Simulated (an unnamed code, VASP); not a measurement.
# NaI: VASP beside the unnamed code

One calculation is typed for both programs; each brings its own data sets. How far apart do they land? The cell is taken from a series of runs on this material, whose earlier steps may have relaxed, scaled, displaced or heated it; both programs get it as it stands.

Main program and level: unnamed code; plane waves, with VASP 6.6.1 beside it; PBE.

## (1) Starting point

The structure is cubic, space group Fm-3m (No. 225). The conventional cell has a = 6.537 Å, b = 6.537 Å, c = 6.537 Å, α = 90.00°, β = 90.00°, γ = 90.00°. I has 6 Na at 3.27 Å nearest. Na has 6 I at 3.27 Å nearest. Farther neighbours and most contacts between anions are not listed.

## (2) VASP: single point, PBE

With cell and atoms fixed, the geometry can't cause a difference; cores, projectors, grids and the points listed under the comparison can.

Lines of VASP's logs that name or quote its potential files are left out.

INCAR reads:

```
SYSTEM = NaI
  ALGO = Normal
  EDIFF = 1E-6
  ENCUT = 520
  GGA = PE
  ISIF = 2
  ISMEAR = 0
  LASPH = .True.
  LCHARG = .False.
  LREAL = .False.
  LWAVE = .False.
  NBANDS = 14
  NELM = 80
  PREC = Accurate
  SIGMA = 0.01
```

POSCAR reads:

```
NaI
1.0
    0.0000000000      3.2684456484      3.2684456484
    3.2684456484      0.0000000000      3.2684456484
    3.2684456484      3.2684456484      0.0000000000
I Na
1 1
Direct
    0.5000000000      0.5000000000      0.5000000000
    0.0000000000      0.0000000000      0.0000000000
```

KPOINTS reads:

```
k-points
0
Gamma
  6 6 6
  0 0 0
```

The projector-augmented-wave data sets are I and Na_pv (PBE family, release 64).

Run with:

```console
mpirun -np 1 vasp_std > vasp.out
```

Numbers of over 12 decimals in the logs are rounded to 6 here.

Output:

```text
[banner, memory and clock lines left out]
POSCAR found type information on POSCAR I Na
 POSCAR found :  2 types and       2 ions
 LDA part: xc-table for (Slater+PW92), standard interpolation
 POSCAR, INCAR and KPOINTS ok, starting setup
 FFT: planning ... GRIDC
 FFT: planning ... GRID_SOFT
 FFT: planning ... GRID
 WAVECAR not read
 entering main loop
N       E                     dE             d eps       ncg     rms          rms(c)
DAV:   1     0.828633321898E+02    0.82863E+02   -0.65711E+03   448   0.882E+02
DAV:   2     0.135287399492E+01   -0.81510E+02   -0.75296E+02   486   0.221E+02
DAV:   3    -0.529551907248E+01   -0.66484E+01   -0.66121E+01   592   0.586E+01
DAV:   4    -0.545556771244E+01   -0.16005E+00   -0.16000E+00   542   0.973E+00
DAV:   5    -0.545950682567E+01   -0.39391E-02   -0.39389E-02   598   0.151E+00    0.160E+00
DAV:   6    -0.539450319063E+01    0.65004E-01   -0.76027E-02   514   0.158E+00    0.108E+00
DAV:   7    -0.538522905055E+01    0.92741E-02   -0.68206E-02   592   0.132E+00    0.614E-01
DAV:   8    -0.538744827488E+01   -0.22192E-02   -0.56312E-03   514   0.586E-01    0.175E-01
DAV:   9    -0.538740898601E+01    0.39289E-04   -0.20158E-04   556   0.122E-01    0.432E-02
DAV:  10    -0.538742375089E+01   -0.14765E-04   -0.38782E-05   526   0.610E-02    0.109E-02
DAV:  11    -0.538742465301E+01   -0.90212E-06   -0.41469E-06   580   0.194E-02
   1 F= -.53874247E+01 E0= -.53874247E+01  d E =-.222916E-45
```

Parts of OUTCAR (step 2):

```text
 ion  position               nearest neighbor table
   1  0.500  0.500  0.500-
   2  0.000  0.000  0.000-

----------------------------------------------------------------------------------------

  volume of cell :      69.8319

  direct lattice vectors                    reciprocal lattice vectors
     0.000000000  3.268445648  3.268445648    -0.152977915  0.152977915  0.152977915
     3.268445648  0.000000000  3.268445648     0.152977915 -0.152977915  0.152977915
     3.268445648  3.268445648  0.000000000     0.152977915  0.152977915 -0.152977915

 Following reciprocal coordinates:
            Coordinates               Weight
  0.000000  0.000000  0.000000      1.000000
  0.166667  0.000000  0.000000      8.000000
  0.333333  0.000000  0.000000      8.000000
  0.500000  0.000000  0.000000      4.000000
  0.166667  0.166667  0.000000      6.000000
  0.333333  0.166667  0.000000     24.000000
  0.500000  0.166667  0.000000     24.000000
 -0.333333  0.166667  0.000000     24.000000
 -0.166667  0.166667  0.000000     12.000000
  0.333333  0.333333  0.000000      6.000000
  0.500000  0.333333  0.000000     24.000000
 -0.333333  0.333333  0.000000     12.000000
  0.500000  0.500000  0.000000      3.000000
  0.500000  0.333333  0.166667     24.000000
 -0.333333  0.333333  0.166667     24.000000
 -0.333333  0.500000  0.166667     12.000000
   k-points           NKPTS =     16   k-points in BZ     NKDIM =     16   number of bands    NBANDS=     14
   number of dos      NEDOS =    301   number of ions     NIONS =      2
   total plane-waves  NPLWV =  46656
   dimension x,y,z NGX =    36 NGY =   36 NGZ =   36
   dimension x,y,z NGXF=    72 NGYF=   72 NGZF=   72
   ions per type =               1   1
   NGX,Y,Z   is equivalent  to a cutoff of  12.95, 12.95, 12.95 a.u.
   NGXF,Y,Z  is equivalent  to a cutoff of  25.90, 25.90, 25.90 a.u.
 SYSTEM =  NaI
   PREC   = accura    normal or accurate (medium, high low for compatibility)
   ISTART =      0    job   : 0-new  1-cont  2-samecut
   ICHARG =      2    charge: 1-file 2-atom 10-const
[...]
k-point     3 :       0.3333    0.0000    0.0000
  band No.  band energies     occupation
      1     -21.8748      2.00000
      2     -21.8717      2.00000
      3     -21.8717      2.00000
      4     -10.1279      2.00000
      5      -1.0736      2.00000
      6       0.4034      2.00000
      7       0.4034      2.00000
      8       5.6692      0.00000
      9       8.2776      0.00000
     10       8.2776      0.00000
     11       8.4582      0.00000
     12      10.6636      0.00000
     13      10.8216      0.00000
     14      10.8216      0.00000

 k-point     4 :       0.5000    0.0000    0.0000
  band No.  band energies     occupation
      1     -21.8759      2.00000
      2     -21.8717      2.00000
      3     -21.8717      2.00000
      4     -10.0522      2.00000
      5      -1.4720      2.00000
      6       0.3415      2.00000
      7       0.3415      2.00000
      8       5.6894      0.00000
      9       8.0229      0.00000
     10       8.0230      0.00000
     11       9.1181      0.00000
     12      10.8385      0.00000
     13      12.7515      0.00000
     14      12.7515      0.00000

 k-point     5 :       0.1667    0.1667    0.0000
  band No.  band energies     occupation
      1     -21.8724      2.00000
      2     -21.8718      2.00000
      3     -21.8718      2.00000
      4     -10.2497      2.00000
      5      -0.0872      2.00000
      6       0.4057      2.00000
      7       0.4057      2.00000
      8       5.2332      0.00000
      9       7.5617      0.00000
     10       8.5977      0.00000
     11       9.1140      0.00000
     12       9.1140      0.00000
     13      10.6073      0.00000
     14      12.6367      0.00000

------------------------ aborting loop because EDIFF is reached ----------------------------------------

  FORCE on cell =-STRESS in cart. coord.  units (eV):
  Direction    XX          YY          ZZ          XY          YZ          ZX
  --------------------------------------------------------------------------------------
  augment     5.50347     5.50347     5.50347     0.00002     0.00002     0.00002
  -------------------------------------------------------------------------------------
  Total       -0.0123056     -0.0123056     -0.0123056      0.0000000      0.0000000      0.0000000
  in kB       -0.2823314     -0.2823314     -0.2823314      0.0000000      0.0000000      0.0000000
  external PRESSURE =      -0.2823314 kB  Pullay stress =       0.0000000 kB

 VOLUME and BASIS-vectors are now :
 -----------------------------------------------------------------------------
  energy-cutoff  :      520.00
  volume of cell :       69.83
      direct lattice vectors                 reciprocal lattice vectors
     0.000000000  3.268445648  3.268445648    -0.152977915  0.152977915  0.152977915
     3.268445648  0.000000000  3.268445648     0.152977915 -0.152977915  0.152977915
     3.268445648  3.268445648  0.000000000     0.152977915  0.152977915 -0.152977915

 POSITION                                       TOTAL-FORCE (eV/Angst)
 -----------------------------------------------------------------------------------
      3.26845      3.26845      3.26845         0.000000      0.000000      0.000000
      0.00000      0.00000      0.00000        -0.000000     -0.000000     -0.000000
 -----------------------------------------------------------------------------------
    total drift:                                0.000000      0.000000      0.000000

  FREE ENERGIE OF THE ION-ELECTRON SYSTEM (eV)
  ---------------------------------------------------
  free  energy   TOTEN  =        -5.3874246530 eV

  energy  without entropy=       -5.3874246530  energy(sigma->0) =       -5.38742465

[... 11 further parts left out ...]
```

The run ends at a pressure of -0.03 GPa.

## (3) the unnamed code: single point, PBE

The unnamed code runs on its default PAW (the set named soft_2) files.

The same cell, functional and mesh now go to the unnamed code, which takes its cutoff from its data sets.

input.yaml reads:

```yaml
crystal:
  lattice:
    - [0.0, 3.2684456484, 3.2684456484]
    - [3.2684456484, 0.0, 3.2684456484]
    - [3.2684456484, 3.2684456484, 0.0]
  atoms:
    - { symbol: I, position: [0.5, 0.5, 0.5] }
    - { symbol: Na, position: [0.0, 0.0, 0.0] }
kpoints:
  mp_grid: { grid: [6, 6, 6] }
scf:
  occupations: { method: fixed }
hamiltonian:
  xc: pbe
  pseudopotentials: { kind: paw }
output:
  optics:
    e_range: [0, 20]
    de: 0.05
    sigma: 0.1
    nscf_kmesh: { grid: [8, 8, 8] }
    bands: { spectra_wanted_up_to: 20 }
```

Run with:

```console
dft run input.yaml --threads 4 --pin off --max-ram 8192MiB --backend cpu --events-out ev --progress --plain --runs-dir out
```

Output:

```text
Engine: dft, aarch64-unknown-linux-gnu
Pseudopotentials: kind: paw
Pseudopotential: I, paw, valence charge 17, recommended cutoff 420 eV (normal), I.paw
Pseudopotential: Na, paw, valence charge 9, recommended cutoff 420 eV (normal), Na.paw
Functional definition: PBE
  parameter kappa = 0.804
  parameter beta = 0.066725
  exchange = pbe_x(kappa = kappa, mu = beta*pi^2/3)
  correlation = pbe_c(beta = beta)
Crystal: 2 atoms, lattice volume = 69.832 Å³
Basis set: ecut = 420 eV, 1363 PW (Γ)
Bands: 17, of which v1, the nominal top of the filled ones, is band 13 counted from 1 (12 counted from 0)
Symmetry: 48 space group operations
Space group: Fm-3m (ITA 225), of the structure as read, at distance tolerance 4.1e-5 Å
k-points: 16 of 216
Non-local potential: I, projectors of the file, l = 0: 2, l = 1: 2, l = 2: 2, l = 3: 2
Non-local potential: Na, projectors of the file, l = 0: 3, l = 1: 2, l = 2: 1
PAW form: soft (Blöchl's): semilocal exchange-correlation on the pseudo side does not see the compensation charge
PAW one-centre angular grid: I, 590 points (default); XC on 64 Gauss nodes
PAW one-centre angular grid: Na, 110 points (default); XC on 64 Gauss nodes
Initial density: superposition of atomic densities (neutral atoms: chi_scale 0, normalization atom), corrected by the library's trained network
Initial wavefunctions: pseudopotential atomic-orbital guess
Functional: x = pbe(κ = 0.804, μ = 0.219515), c = pbe(β = 0.066725)
SCF iter   1: F=—  HF=-9001.884992 eV  |F-HF|=—  |Δ(HF+E_count)|=         —  Δρ=5.05e-4  dr2=3.77e-4  ethr=1.77e-3  ⟨swp⟩=5.1  Hψ=1201  notcnv=0  defer=27
preconditioner: auto → none  [insulator: Δε(μ)=3.565 eV  Ē_g=10.487 eV  n_scr=14 (ndim 8)  ℏωp=12.6 eV  f_vac=0.082  ε∞_Penn≈2.4]
SCF iter   2: F=—  HF=-9001.885139 eV  |F-HF|=—  |Δ(HF+E_count)|=   1.47e-4  Δρ=7.56e-4  dr2=9.51e-4  ethr=1.45e-6  ⟨swp⟩=3.2  Hψ=732  notcnv=0  defer=29
SCF iter   3: F=—  HF=-9001.884910 eV  |F-HF|=—  |Δ(HF+E_count)|=   2.29e-4  Δρ=4.57e-4  dr2=3.47e-4  ethr=1.45e-6  ⟨swp⟩=2.0  Hψ=367  notcnv=0  defer=27
SCF iter   4: F=—  HF=-9001.884828 eV  |F-HF|=—  |Δ(HF+E_count)|=   8.19e-5  Δρ=2.54e-4  dr2=1.05e-4  ethr=1.33e-6  ⟨swp⟩=1.3  Hψ=292  notcnv=0  defer=27
SCF iter   5: F=—  HF=-9001.884818 eV  |F-HF|=—  |Δ(HF+E_count)|=   9.83e-6  Δρ=8.59e-5  dr2=1.09e-5  ethr=4.05e-7  ⟨swp⟩=2.0  Hψ=500  notcnv=0  defer=28
SCF iter   6: F=—  HF=-9001.884840 eV  |F-HF|=—  |Δ(HF+E_count)|=   2.23e-5  Δρ=1.63e-4  dr2=4.39e-5  ethr=4.18e-8  ⟨swp⟩=3.0  Hψ=464  notcnv=0  defer=23  recentre
SCF iter   7: F=—  HF=-9001.884831 eV  |F-HF|=—  |Δ(HF+E_count)|=   9.57e-6  Δρ=1.03e-4  dr2=1.82e-5  ethr=4.18e-8  ⟨swp⟩=2.0  Hψ=335  notcnv=0  defer=17
SCF iter   8: F=—  HF=-9001.884827 eV  |F-HF|=—  |Δ(HF+E_count)|=   3.51e-6  Δρ=4.19e-5  dr2=2.90e-6  ethr=4.18e-8  ⟨swp⟩=2.0  Hψ=336  notcnv=0  defer=14
SCF iter   9: F=—  HF=-9001.884826 eV  |F-HF|=—  |Δ(HF+E_count)|=   1.45e-6  Δρ=2.01e-5  dr2=6.79e-7  ethr=1.11e-8  ⟨swp⟩=2.0  Hψ=307  notcnv=0  defer=10
SCF iter  10: F=—  HF=-9001.884826 eV  |F-HF|=—  |Δ(HF+E_count)|=   2.36e-7  Δρ=5.01e-7  dr2=1.15e-10  ethr=2.61e-9  ⟨swp⟩=2.4  Hψ=366  notcnv=0  defer=10
SCF iter  11: F=—  HF=-9001.884826 eV  |F-HF|=—  |Δ(HF+E_count)|=  4.26e-10  Δρ=1.72e-7  dr2=1.10e-11  ethr=1.00e-12  ⟨swp⟩=2.1  Hψ=482  notcnv=0  defer=10
SCF iter  12: F=-9001.884826 eV  HF=-9001.884826 eV  |F-HF|=1.82e-12  |Δ(HF+E_count)|=  1.46e-11  Δρ=3.68e-8  dr2=1.20e-12  ethr=1.00e-12  ⟨swp⟩=4.8  Hψ=936  notcnv=0
SCF 1 converged in 12 iterations: F = -9001.884826 eV  dr2 = 1.20e-12
  greatest PAW one-centre occupation: 0.999 electrons in one spin orbital (limit 2), on the Na atom at site 1 (counted from 0), in its partial waves of l = 0
NSCF: frozen V_eff on 29 k-points
output.optics: what the bands over the 44 summed would add to eps1, eps2 and the energy-loss function is held between a lower and an upper bound (5 Lanczos steps). eps1, eps2 and their loss function (loss_summed_bands) are given on every row as the summed bands alone make them. Along an axis, on a row where the two bounds hold the loss function to about 1 % of the greater of itself and 0.5 % of |1/eps|, its cell (loss_completed) is given, with the completed eps1 and eps2 that it is formed of (a cell that is left empty reads nan in the table and null in the record). The two bounds hold it so along every axis on all 401 rows up to 20.000 eV. [rest of the remark cut]
SCF converged after 12 iterations
Free energy (F): -9001.884826 eV
Harris-Foulkes:  -9001.884826 eV  (|F-HF|=1.82e-12)
Internal energy: -9001.884826 eV  (E = F + TS)
E sigma→0 (E₀):  -9001.884826 eV
Fermi energy:    2.767524 eV
--- Per-component energies (eV) ---
  E_band       = -620.918780
  E_kinetic    = 309.557593
  E_local      = -3387.801872  (includes V_loc(G=0)·N_el)
  E_nonlocal   = 24.911504
  E_hartree    = 1534.671498
  E_xc         = -167.175920
  E_vxc        = -178.866836  (∫ρ·V_xc dr)
  E_paw        = -5080.334678  (= ΣΔE_a)
  E_vpaw       = -458.062167  (= ΣTr[D̂ρ^β])
  E_aug_tail   = -0.000044  (compensation charges beyond the density's cutoff)
  E_ewald      = -2235.712907
  E_smearing   = -0.000000  (= −TS)
  E_closure    = 0.000000  (closes the sum)
  Σ components = -9001.884826   (vs F -9001.884826, Δ=0.00e0)
--- Band table (eV; the first three rows and the last of 16) ---
  k-point 0: bands = [... 9 lower, -8.1757, 2.7675, 2.7675, 2.7675, 6.3348, 10.7256, 10.7256, 10.7256]
  k-point 1: bands = [... 9 lower, -8.1082, 2.0705, 2.6974, 2.6974, 7.1290, 10.2213, 10.9008, 10.9008]
  k-point 2: bands = [... 9 lower, -7.9658, 1.0908, 2.5661, 2.5661, 7.8367, 10.4637, 10.4637, 10.6310]
  k-point 15: bands = [... 9 lower, -7.8138, 1.1852, 1.7233, 1.9287, 8.0783, 9.2896, 11.2528, 11.3132]
```

Wall time 6.4 s (4 threads of Arm Neoverse V2, shared host); peak memory 0.68 GiB.

## (4) Differences

Known differences besides the potentials themselves: fixed occupations in the unnamed code, narrow Gaussian smearing in VASP; the data sets hold 26 valence electrons in the unnamed code (on its default PAW (the set named soft_2) files) and 14 in VASP; the cutoff is 420 eV in the unnamed code and 520 eV in VASP. Total energies have different zeros and are not compared.

Both answers:

```csv
quantity,unnamed code,VASP,difference
gap on the k mesh (eV),3.567,3.564,+0.003
```

A gap on the mesh is an upper bound, since the band edges may lie between its points.

## (5) Results

```
difference in gap on the k mesh (single point, PBE) : 0.0035 eV
```

What this shows: The difference in gap on the k mesh is 0.0035 eV (single point, PBE), within the 0.08 eV picked in this series as the mark of a large difference. The data sets hold unlike numbers of valence electrons (26 in the unnamed code and 14 in VASP), so part of the differences may come from the potentials. How closely two codes agree says nothing of how well the functional describes the real material.

[Lines on the potential files, build, host, timing and source positions are cut from VASP's logs without a mark.]

[Logs are printed without paths, hosts, clocks, repeated set-up lines and the standing remarks that a program may print on its own settings, such as how far it seeks lower states.]

[Hosts, paths, dates, database ids (printed as entryN), source tags and the programs' standing remarks are cut or masked in the printed files.]

[VASP runs that did not converge can be left out without a line of their own.]
